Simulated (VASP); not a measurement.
# Si (I4_1/amd) in VASP: further runs, part 2 of 2

VASP 6.6.1. The steps go on from the part before.

### Step 5. Single point, PBE (volume 20.456 Å^3 an atom, c/a of the conventional cell 0.8336)

INCAR reads:

```
ALGO = Normal
EDIFF = 1E-6
ENCUT = 520
GGA = PE
ISIF = 2
ISMEAR = 0
LASPH = T
LCHARG = F
LREAL = F
LWAVE = F
NBANDS = 11
NELM = 100
PREC = Accurate
SIGMA = 0.05
```

KPOINTS reads:

```
k-points
0
Gamma
  10 10 10
```

POSCAR reads:

```
Si
1.0
    0.0000000000      2.9059349994      2.4223874155
    2.9059349994      0.0000000000      2.4223874155
    2.9059349994      2.9059349994      0.0000000000
Si
2
Direct
    0.5000000000      0.5000000000      0.5000000000
    0.7500000000      0.7500000000      0.7500000000
```

Potentials or basis: VASP PAW PBE potentials, release 64 (Si).

Run with:

```sh
$ cat potpaw_PBE.64/Si/POTCAR > POTCAR
$ mpirun -np 1 vasp_std > vasp.out
```

OUTCAR:

```text
EDIFF = 1E-6
   ENCUT = 520
   GGA = PE
   ISIF = 2
   ISMEAR = 0
   LASPH = T
   LREAL = F
   NELM = 100
   PREC = Accurate

 ion  position               nearest neighbor table
   1  0.500  0.500  0.500-   2 2.39   2 2.39   2 2.39   2 2.39
   2  0.750  0.750  0.750-   1 2.39   1 2.39   1 2.39   1 2.39

  LATTYP: Found a body centered tetragonal cell.
 ALAT       =     4.1096126875
 C/A-ratio  =     1.1788884256

  Lattice vectors:

 A1 = (   0.0000000000,  -2.9059349994,  -2.4223874155)
 A2 = (   0.0000000000,   2.9059349994,  -2.4223874155)
 A3 = (   2.9059349994,   0.0000000000,   2.4223874155)

Analysis of symmetry for initial positions (statically):
=====================================================================
 Subroutine PRICEL returns:
 Original cell was already a primitive cell.

 Routine SETGRP: Setting up the symmetry group for a
 body centered tetragonal supercell.

 Subroutine GETGRP returns: Found 16 space group operations
 (whereof  8 operations were pure point group operations)
 out of a pool of 16 trial point group operations.

The static configuration has the point symmetry D_2d.
[... 175 lines left out ...]
      4       6.3563      0.00000
      5       7.8878      0.00000
      6       8.4439      0.00000
      7       8.5933      0.00000
      8       8.5933      0.00000
      9      11.8559      0.00000
     10      13.5221      0.00000
     11      14.2341      0.00000
[... 309 lines left out ...]
 k-point    24 :       0.4000    0.3000    0.0000
  band No.  band energies     occupation
      1      -3.6308      2.00000
      2       0.6319      2.00000
      3       2.5289      2.00000
      4       2.5531      2.00000
      5       5.6677      1.49981
      6       7.6529      0.00000
      7      12.2485      0.00000
      8      12.4512      0.00000
      9      15.5515      0.00000
     10      16.4323      0.00000
     11      18.5425      0.00000

 [... further k-points ...]

------------------------ aborting loop because EDIFF is reached ----------------------------------------

  FORCE on cell =-STRESS in cart. coord.  units (eV):
  Direction    XX          YY          ZZ          XY          YZ          ZX
  --------------------------------------------------------------------------------------
  -------------------------------------------------------------------------------------
  Total       -1.2767988     -1.2767988      1.4956893      0.0000000      0.0000000      0.0000000
  in kB      -50.0020335    -50.0020335     58.5742297      0.0000000      0.0000000      0.0000000
  external PRESSURE =     -13.8099458 kB  Pullay stress =       0.0000000 kB

 VOLUME and BASIS-vectors are now :
 -----------------------------------------------------------------------------
  energy-cutoff  :      520.00
  volume of cell :       40.91
      direct lattice vectors                 reciprocal lattice vectors
     0.000000000  2.905934999  2.422387415    -0.172061660  0.172061660  0.206407942
     2.905934999  0.000000000  2.422387415     0.172061660 -0.172061660  0.206407942
     2.905934999  2.905934999  0.000000000     0.172061660  0.172061660 -0.206407942

 POSITION                                       TOTAL-FORCE (eV/Angst)
 -----------------------------------------------------------------------------------
      2.90593      2.90593      2.42239         0.000000      0.000000     -0.000000
      4.35890      4.35890      3.63358        -0.000000     -0.000000      0.000000
 -----------------------------------------------------------------------------------
    total drift:                                0.000000      0.000000     -0.000000

  FREE ENERGIE OF THE ION-ELECTRON SYSTEM (eV)
  ---------------------------------------------------
  free  energy   TOTEN  =       -10.6418683028 eV

  energy  without entropy=      -10.6415460775  energy(sigma->0) =      -10.64170719
```

OSZICAR:

```text
N       E                     dE             d eps       ncg     rms          rms(c)
DAV:   1     0.797442680104E+01    0.79744E+01   -0.33304E+03  2244   0.591E+02
DAV:   2    -0.102137363336E+02   -0.18188E+02   -0.17608E+02  2933   0.844E+01
DAV:   3    -0.107915785983E+02   -0.57784E+00   -0.57440E+00  2936   0.132E+01
DAV:   4    -0.107957929562E+02   -0.42144E-02   -0.42138E-02  2691   0.141E+00
DAV:   5    -0.107958365747E+02   -0.43618E-04   -0.43618E-04  2861   0.135E-01    0.459E+00
DAV:   6    -0.106890273078E+02    0.10681E+00   -0.59908E-02  2562   0.100E+00    0.276E+00
DAV:   7    -0.106409440756E+02    0.48083E-01   -0.10977E-01  2568   0.145E+00    0.167E-01
DAV:   8    -0.106417231356E+02   -0.77906E-03   -0.49938E-03  2597   0.386E-01    0.786E-02
DAV:   9    -0.106418535756E+02   -0.13044E-03   -0.14222E-04  2812   0.759E-02    0.555E-02
DAV:  10    -0.106418679372E+02   -0.14362E-04   -0.11418E-05  2721   0.201E-02    0.409E-03
DAV:  11    -0.106418683028E+02   -0.36563E-06   -0.13855E-06  2681   0.610E-03
   1 F= -.10641868E+02 E0= -.10641707E+02  d E =-.322225E-03
```

It took 35 s on 1 thread of Intel Xeon Platinum 8259CL at 2.50GHz (Skylake/Cascade Lake), shared host; peak memory 0.17 GiB.

What came out:

| Item | Value |
| --- | --- |
| Free energy | -10.6419 eV |
| Pressure | -1.4 GPa |
| Band gap on the k mesh | zero (band 4 reaches 6.36 eV, above the bottom of band 5 at 5.20 eV) |

Stress tensor (GPa, compression positive):
```
-5.00  0.00  0.00
 0.00 -5.00  0.00
 0.00  0.00  5.86
```

### Step 6. Single point, PBE (volume 20.456 Å^3 an atom, c/a of the conventional cell 1.1996)

INCAR reads:

```
SYSTEM = Si
PREC = Accurate
ENCUT = 520
EDIFF = 1E-6
ISMEAR = 0
SIGMA = 0.05
LREAL = .FALSE.
LASPH = .TRUE.
NELM = 60
ALGO = Normal
ISIF = 2
LWAVE = .FALSE.
LCHARG = .TRUE.
GGA = PE
LELF = .TRUE.
LVHAR = .TRUE.
NBANDS = 11
```

KPOINTS reads:

```
regular mesh
0
G
  10 10 10
  0 0 0
```

POSCAR reads:

```
Si
1.0
    0.0000000000      2.5739077565      3.0876597447
    2.5739077565      0.0000000000      3.0876597447
    2.5739077565      2.5739077565      0.0000000000
Si
2
Direct
    0.5000000000      0.5000000000      0.5000000000
    0.7500000000      0.7500000000      0.7500000000
```

Potentials or basis: VASP PAW PBE potentials, release 64 (Si).

Run with:

```sh
$ cat potpaw_PBE.64/Si/POTCAR > POTCAR
$ mpirun -np 1 vasp_std > vasp.out
```

It took 44 s on 1 thread of Intel Xeon Platinum 8259CL at 2.50GHz (Skylake/Cascade Lake), shared host; peak memory 0.17 GiB.

It converged, with:

```
Free energy            : -10.5294 eV
Pressure               : -0.9 GPa
Band gap on the k mesh : zero (band 4 reaches 6.20 eV, above the bottom of band 5 at 5.80 eV)
```

Stress tensor (GPa, compression positive):
```
  6.29   0.00   0.00
  0.00   6.29   0.00
  0.00   0.00 -15.41
```

Levels at points of the mesh, in eV from the Fermi level:
```tsv
k point	band 1	band 2	band 3	band 4	band 5	band 6	band 7	band 8
(0.00, 0.00, 0.00)	-12.21	-1.42	0.15	0.15	2.04	2.10	2.10	2.71
(0.50, 0.00, 0.00)	-9.88	-7.25	-2.47	-0.59	0.13	3.38	3.68	7.55
(0.50, 0.50, 0.00)	-8.82	-8.82	-2.19	-2.19	1.36	1.36	9.42	9.42
(0.50, 0.00, 0.50)	-7.75	-7.75	-3.53	-3.53	-0.06	-0.06	7.62	7.62
```

### Step 7. Summary

| cell | gap on the mesh (eV) | pressure (GPa) |
| --- | --- | --- |
| a = 3.637, b = 3.637, c = 3.891 Å, angles 57.7, 57.7, 64.7°, 2 atoms | none | 13.3 |
| a = 3.820, b = 3.820, c = 3.606 Å, angles 61.8, 61.8, 56.3°, 2 atoms | none | 10.4 |
| a = 3.887, b = 3.887, c = 3.520 Å, angles 63.1, 63.1, 53.8°, 2 atoms | none | 9.2 |
| a = 3.783, b = 3.783, c = 4.110 Å, angles 57.1, 57.1, 65.8°, 2 atoms | none | -1.4 |
| a = 4.020, b = 4.020, c = 3.640 Å, angles 63.1, 63.1, 53.8°, 2 atoms | none | -0.9 |

Alike in all rows: task single point; level PBE; potentials or basis VASP PAW PBE potentials, release 64 (Si); no spin polarisation; k mesh 10 × 10 × 10; cutoff (eV) 520; smearing gaussian 0.05 eV.

Absolute energies hang on the potentials; compare differences alone.
